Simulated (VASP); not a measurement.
# ZrCd (P4/nmm) in VASP: a series of runs, part 2 of 2

VASP 6.6.1.

## 4. Relaxation of cell and atoms, PBEsol, target pressure 2 GPa, at which the enthalpy is minimised

INCAR

```
PREC = Accurate ; ENCUT = 600
EDIFF = 1E-6 ; ISMEAR = -1
SIGMA = 0.1 ; LREAL = F
LASPH = T ; NELM = 100
ALGO = Normal ; ISIF = 3
LWAVE = F ; LCHARG = F
GGA = PS ; IBRION = 2
NSW = 80 ; EDIFFG = -0.05
PSTRESS = 20.0
```

KPOINTS

```
regular mesh
0
Gamma
  7 7 3
```

POSCAR

```
ZrCd
1.0
    3.1028500000      0.0000000000      0.0000000000
    0.0000000000      3.1028500000      0.0000000000
    0.0000000000      0.0000000000      9.0733200000
Zr Cd
2 2
Direct
    0.0000000000      0.5000000000      0.8735400000
    0.5000000000      0.0000000000      0.1264600000
    0.0000000000      0.5000000000      0.3811700000
    0.5000000000      0.0000000000      0.6188300000
```

Potentials or basis: VASP PAW PBE potentials, release 64 (Zr_sv, Cd).

The run is started by

```
$ cat potpaw_PBE.64/Zr_sv/POTCAR potpaw_PBE.64/Cd/POTCAR > POTCAR
$ mpirun -np 1 vasp_std > vasp.out
```

OUTCAR:

```text
PREC = Accurate
   ENCUT = 600
   EDIFF = 1E-6
   ISMEAR = -1
   LREAL = F
   LASPH = T
   NELM = 100
   ISIF = 3
   GGA = PS
   IBRION = 2
   NSW = 80
   EDIFFG = -0.05
   PSTRESS = 20.0

 ion  position               nearest neighbor table
   1  0.000  0.500  0.874-   2 3.17   2 3.17   2 3.17   2 3.17   4 3.19   4 3.19   4 3.19   4 3.19

   2  0.500  0.000  0.126-   1 3.17   1 3.17   1 3.17   1 3.17   3 3.19   3 3.19   3 3.19   3 3.19

   3  0.000  0.500  0.381-   4 3.08   4 3.08   4 3.08   4 3.08   2 3.19   2 3.19   2 3.19   2 3.19

   4  0.500  0.000  0.619-   3 3.08   3 3.08   3 3.08   3 3.08   1 3.19   1 3.19   1 3.19   1 3.19

  LATTYP: Found a simple tetragonal cell.
 ALAT       =     3.1028500000
 C/A-ratio  =     2.9241890520

  Lattice vectors:

 A1 = (   3.1028500000,   0.0000000000,   0.0000000000)
 A2 = (   0.0000000000,   3.1028500000,   0.0000000000)
 A3 = (   0.0000000000,   0.0000000000,   9.0733200000)

Analysis of symmetry for initial positions (statically):
=====================================================================
 Subroutine PRICEL returns:
 Original cell was already a primitive cell.

 Routine SETGRP: Setting up the symmetry group for a
 simple tetragonal supercell.

 Subroutine GETGRP returns: Found 16 space group operations
 (whereof  8 operations were pure point group operations)
 out of a pool of 16 trial point group operations.

The static configuration has the point symmetry D_2d.
 The point group associated with its full space group is D_4h.

Analysis of symmetry for dynamics (positions and initial velocities):
=====================================================================
 Subroutine PRICEL returns:
 Original cell was already a primitive cell.

 Routine SETGRP: Setting up the symmetry group for a
 simple tetragonal supercell.

 Subroutine GETGRP returns: Found 16 space group operations
 (whereof  8 operations were pure point group operations)
[... 106 lines left out ...]
   IBRION =      2    ionic relax: 0-MD 1-quasi-New 2-CG
   NFREE  =      1    steps in history (QN), initial steepest desc. (CG)
   ISIF   =      3    stress and relaxation
   ISYM   =      2    0-nonsym 1-usesym 2-fastsym
   POTIM  = 0.5000    time-step for ionic-motion
   TEBEG  =    0.0;   TEEND  =   0.0 temperature during run
   PSTRESS=   20.0 pullay stress
   NELECT =      48.0000    total number of electrons
   NUPDOWN=      -1.0000    fix difference up-down
   EMIN   =  10.00;   EMAX   =-10.00  energy-range for DOS
   EFERMI =   0.00;   METHOD = LEGACY
   ISMEAR =    -1;   SIGMA  =   0.10  broadening in eV -4-tet -1-fermi 0-gaus
   EFERMI_NEDOS =   21; number of points for ismear=-14 and -15
   IALGO  =     38    algorithm
   IMIX   =      4    mixing-type and parameters
     AMIX     =   0.40;   BMIX     =  1.00
     AMIX_MAG =   1.60;   BMIX_MAG =  1.00
  volume/ion in A,a.u.               =      21.84       147.38
  Fermi-wavevector in a.u.,A,eV,Ry     =   1.340888  2.533912 24.463028  1.797982
  Thomas-Fermi vector in A             =   2.469166
   LORBIT       =      0    0 simple, 1 ext, 2 COOP (PROOUT), +10 PAW based schemes
   GGA     = PS    functional components
   LHFCALC =     F    Hartree Fock is set to
   AEXX    =    0.0000 exact exchange contribution
   IVDW    =     0    specifies the selected vdW correction
   LEPSILON=     F    determine dielectric tensor
   LRPA    =     F    only Hartree local field effects (RPA)
 conjugate gradient relaxation of ions
 non-spin polarized calculation
  energy-cutoff  :      600.00
  volume of cell :       87.36
 maximum number of plane-waves:      2932
 NGX is ok and might be reduce to    28
   NGX = 13   NGY = 13   NGZ = 37

--------------------------------------- Ionic step        1  -------------------------------------------

 number of electron      48.0000007 magnetization

 Free energy of the ion-electron system (eV)
  ---------------------------------------------------
  ext. energy  EPLUGINS =         0.00000000
  ---------------------------------------------------
  free energy    TOTEN  =       -21.17550920 eV

  energy without entropy =      -21.07250730  energy(sigma->0) =      -21.12400825

------------------------ aborting loop because EDIFF is reached ----------------------------------------

  FORCE on cell =-STRESS in cart. coord.  units (eV):
  Direction    XX          YY          ZZ          XY          YZ          ZX
  --------------------------------------------------------------------------------------
  -------------------------------------------------------------------------------------
  Total       -1.4069577     -1.4069577     -1.7887104      0.0000000      0.0000000      0.0000000
  in kB      -25.8049986    -25.8049986    -32.8067202      0.0000000      0.0000000      0.0000000
  external PRESSURE =     -48.1389058 kB  Pullay stress =      20.0000000 kB
[... 187 lines left out ...]
--------------------------------------- Ionic step        6  -------------------------------------------

 number of electron      48.0000000 magnetization

 Free energy of the ion-electron system (eV)
  ---------------------------------------------------
  ext. energy  EPLUGINS =         0.00000000
  ---------------------------------------------------
  free energy    TOTEN  =       -21.18907662 eV

  energy without entropy =      -21.09156488  energy(sigma->0) =      -21.14032075

 E-fermi :   6.5319     XC(G=0): -11.6267

 val. band max:        6.4767680983   @ k =   0.4286   0.0000   0.3333
 cond. band min:       6.5331860601   @ k =   0.4286   0.4286   0.0000
 fundamental gap:      0.0564179619
 Fermi energy:         6.5318961861

 k-point     1 :       0.0000    0.0000    0.0000
  band No.  band energies     occupation
      1     -42.0232      2.00000
      2     -41.9003      2.00000
      3     -20.3887      2.00000
      4     -19.8008      2.00000
      5     -19.7186      2.00000
      6     -19.7186      2.00000
[... 644 lines left out ...]
  energy  without entropy=      -21.0915648768  energy(sigma->0) =      -21.14032075

  enthalpy is  TOTEN    =       -20.1565743704 eV   P V=        1.0325022474

 reached required accuracy - stopping structural energy minimisation
```

CONTCAR:

```text
ZrCd
   1.00000000000000
     3.0503824061308520    0.0000000000000000   -0.0000000000000000
     0.0000000000000000    3.0503824061308520    0.0000000000000000
     0.0000000000000000    0.0000000000000000    8.8892069601517907
  Zr              Cd
     2     2
Direct
     1.0000000000000000    0.5000000000000000    0.8725037570979464
     0.5000000000000000    0.0000000000000000    0.1274962429020536
     0.0000000000000000    0.5000000000000000    0.3810084983820050
     0.5000000000000000    0.0000000000000000    0.6189915016179950

  0.00000000E+00  0.00000000E+00  0.00000000E+00
  0.00000000E+00  0.00000000E+00  0.00000000E+00
  0.00000000E+00  0.00000000E+00  0.00000000E+00
  0.00000000E+00  0.00000000E+00  0.00000000E+00
```

Run time: 2.7 min. Hardware: 1 thread of Intel Xeon 6975P-C (Granite Rapids), shared host; peak memory 0.26 GiB.

Results:

| Quantity | Value |
| --- | --- |
| Free energy | -21.1891 eV |
| Relaxed volume | 20.68 Å³/atom |
| Relaxed cell | a = 3.050 Å, b = 3.050 Å, c = 8.889 Å, α = 90.00°, β = 90.00°, γ = 90.00° |
| Space group after relaxing (to 0.1 Å) | P4/nmm (No. 129) |
| Energy change on relaxing (the run minimises the enthalpy) | -3.4 meV/atom |
| Ionic steps | 6 |
| Pressure after relaxing | 2.1 GPa |
| Largest force after relaxing | 0.025 eV/Å |
| Band gap on the k mesh | zero (bands 24 and 25 overlap by 0.34 eV) |

Forces on the atoms (eV/Å):
```
Zr   0.000  0.000  0.025
Zr   0.000  0.000 -0.025
Cd   0.000  0.000  0.025
Cd   0.000  0.000 -0.025
```

Stress tensor (GPa, compression positive):
```
2.19 0.00 0.00
0.00 2.19 0.00
0.00 0.00 1.91
```

Step by step:
| step | energy change (eV) | largest force (eV/Å) | pressure (GPa) | volume (Å³) |
| --- | --- | --- | --- | --- |
| 1 | 0.0000 | 0.0743 | -2.81 | 87.36 |
| 2 | 0.0831 | 0.2478 | 6.91 | 79.32 |
| 3 | -0.0153 | 0.0952 | 1.96 | 82.92 |
| 4 | -0.0142 | 0.0988 | 2.05 | 82.83 |
| 5 | -0.0143 | 0.0510 | 2.06 | 82.79 |
| 6 | -0.0136 | 0.0253 | 2.10 | 82.71 |

Final structure:
```
Zr Cd
1.0
     3.05038    0.00000    0.00000
     0.00000    3.05038    0.00000
     0.00000    0.00000    8.88921
Zr Cd
2 2
Direct
  0.00000 0.50000 0.87250
  0.50000 0.00000 0.12750
  0.00000 0.50000 0.38101
  0.50000 0.00000 0.61899
```

Levels at points of the mesh, in eV from the Fermi level:
| k point | band 22 | band 23 | band 24 | band 25 | band 26 | band 27 |
| --- | --- | --- | --- | --- | --- | --- |
| (0.00, 0.00, 0.00) | -2.10 | -1.80 | -0.35 | 0.84 | 1.94 | 2.02 |

Caveat: the cell is relaxed towards a set pressure, so the run minimises the enthalpy, not the energy; the PAW data sets were made with another functional, which shifts forces and pressure a little; the relaxation stopped at a loose force limit of 0.05 eV/Å, so its end isn't a converged minimum.

## 5. Relaxation of cell and atoms, PBEsol, target pressure 5 GPa, at which the enthalpy is minimised

INCAR

```
SYSTEM = ZrCd
PREC = Accurate ; ENCUT = 600
EDIFF = 1E-6 ; ISMEAR = -1
SIGMA = 0.1 ; LREAL = .FALSE.
LASPH = .TRUE. ; NELM = 60
ALGO = Normal ; ISIF = 3
LWAVE = .FALSE. ; LCHARG = .FALSE.
GGA = PS ; IBRION = 2
NSW = 80 ; EDIFFG = -0.05
PSTRESS = 50.0
```

KPOINTS

```
regular mesh
0
G
  7 7 3
  0 0 0
```

POSCAR is that of step 4.

The run is started by

```
$ cat potpaw_PBE.64/Zr_sv/POTCAR potpaw_PBE.64/Cd/POTCAR > POTCAR
$ mpirun -np 1 vasp_std > vasp.out
```

Wall time 2.7 min (1 thread of Intel Xeon 6975P-C (Granite Rapids), shared host); peak memory 0.26 GiB.

The run converged. Its results:

```yaml
Free_energy: -21.1379 eV
Relaxed_volume: 20.10 Å³/atom
Relaxed_cell: a = 3.019 Å, b = 3.019 Å, c = 8.826 Å, α = 90.00°, β = 90.00°, γ = 90.00°
Space_group_after_relaxing_to_0.1_Å: P4/nmm (No. 129)
Energy_change_on_relaxing_the_run_minimises_the_enthalpy: +9.4 meV/atom
Ionic_steps: 6
Pressure_after_relaxing: 5.1 GPa
Largest_force_after_relaxing: 0.042 eV/Å
Band_gap_on_the_k_mesh: zero (bands 24 and 25 overlap by 0.35 eV)
```

Forces in eV/Å, atoms in the order of the input:
```
Zr   0.000  0.000  0.000
Zr   0.000  0.000  0.000
Cd   0.000  0.000  0.042
Cd   0.000  0.000 -0.042
```

Stress tensor (GPa, compression positive):
```
5.14 0.00 0.00
0.00 5.14 0.00
0.00 0.00 4.90
```

The path:
```tsv
step	energy change (eV)	largest force (eV/Å)	pressure (GPa)	volume (Å³)
1	0.0000	0.0743	-2.81	87.36
2	0.4070	0.4206	15.35	74.57
3	0.0313	0.1674	4.88	80.70
4	0.0353	0.1725	5.02	80.57
5	0.0360	0.0732	5.05	80.48
6	0.0376	0.0421	5.06	80.42
```

Final structure:
```yaml
crystal:
  lattice:
    - [3.01861, 0.00000, 0.00000]
    - [0.00000, 3.01861, 0.00000]
    - [0.00000, 0.00000, 8.82565]
  atoms:
    - { symbol: Zr, position: [0.00000, 0.50000, 0.87223] }
    - { symbol: Zr, position: [0.50000, 0.00000, 0.12777] }
    - { symbol: Cd, position: [0.00000, 0.50000, 0.38130] }
    - { symbol: Cd, position: [0.50000, 0.00000, 0.61870] }
```

Levels at points of the mesh, in eV from the Fermi level:
```csv
k point,band 20,band 21,band 22,band 23,band 24,band 25,band 26,band 27,band 28
"(0.00, 0.00, 0.00)",-5.41,-4.39,-2.16,-1.86,-0.39,0.86,1.97,2.10,2.10
```

Caveat: the cell is relaxed towards a set pressure, so the run minimises the enthalpy, not the energy; the PAW data sets were made with another functional, which shifts forces and pressure a little; the relaxation stopped at a loose force limit of 0.05 eV/Å, so its end isn't a converged minimum.

## 6. Overview

| cell | gap on the mesh (eV) | pressure (GPa) | largest force (eV/Å) |
| --- | --- | --- | --- |
| relaxed to -2 GPa | none | -1.9 | 0.04 |
| relaxed | none | 0.0 | 0.04 |
| relaxed to 2 GPa | none | 2.1 | 0.03 |
| relaxed to 5 GPa | none | 5.1 | 0.04 |

Alike in all rows: task relaxation of cell and atoms; level PBEsol; potentials or basis VASP PAW PBE potentials, release 64 (Zr_sv, Cd); no spin polarisation; k mesh 7 × 7 × 3; cutoff (eV) 600; smearing fermi-dirac 0.1 eV.

Caveats: the PAW data sets were made with another functional, which shifts forces and pressure a little; the relaxation stopped at a loose force limit of 0.05 eV/Å, so its end isn't a converged minimum; the cell is relaxed towards a set pressure, so the run minimises the enthalpy, not the energy (at least some runs).

Total energies depend on the potentials used, so only differences within one code and one set of settings carry meaning.
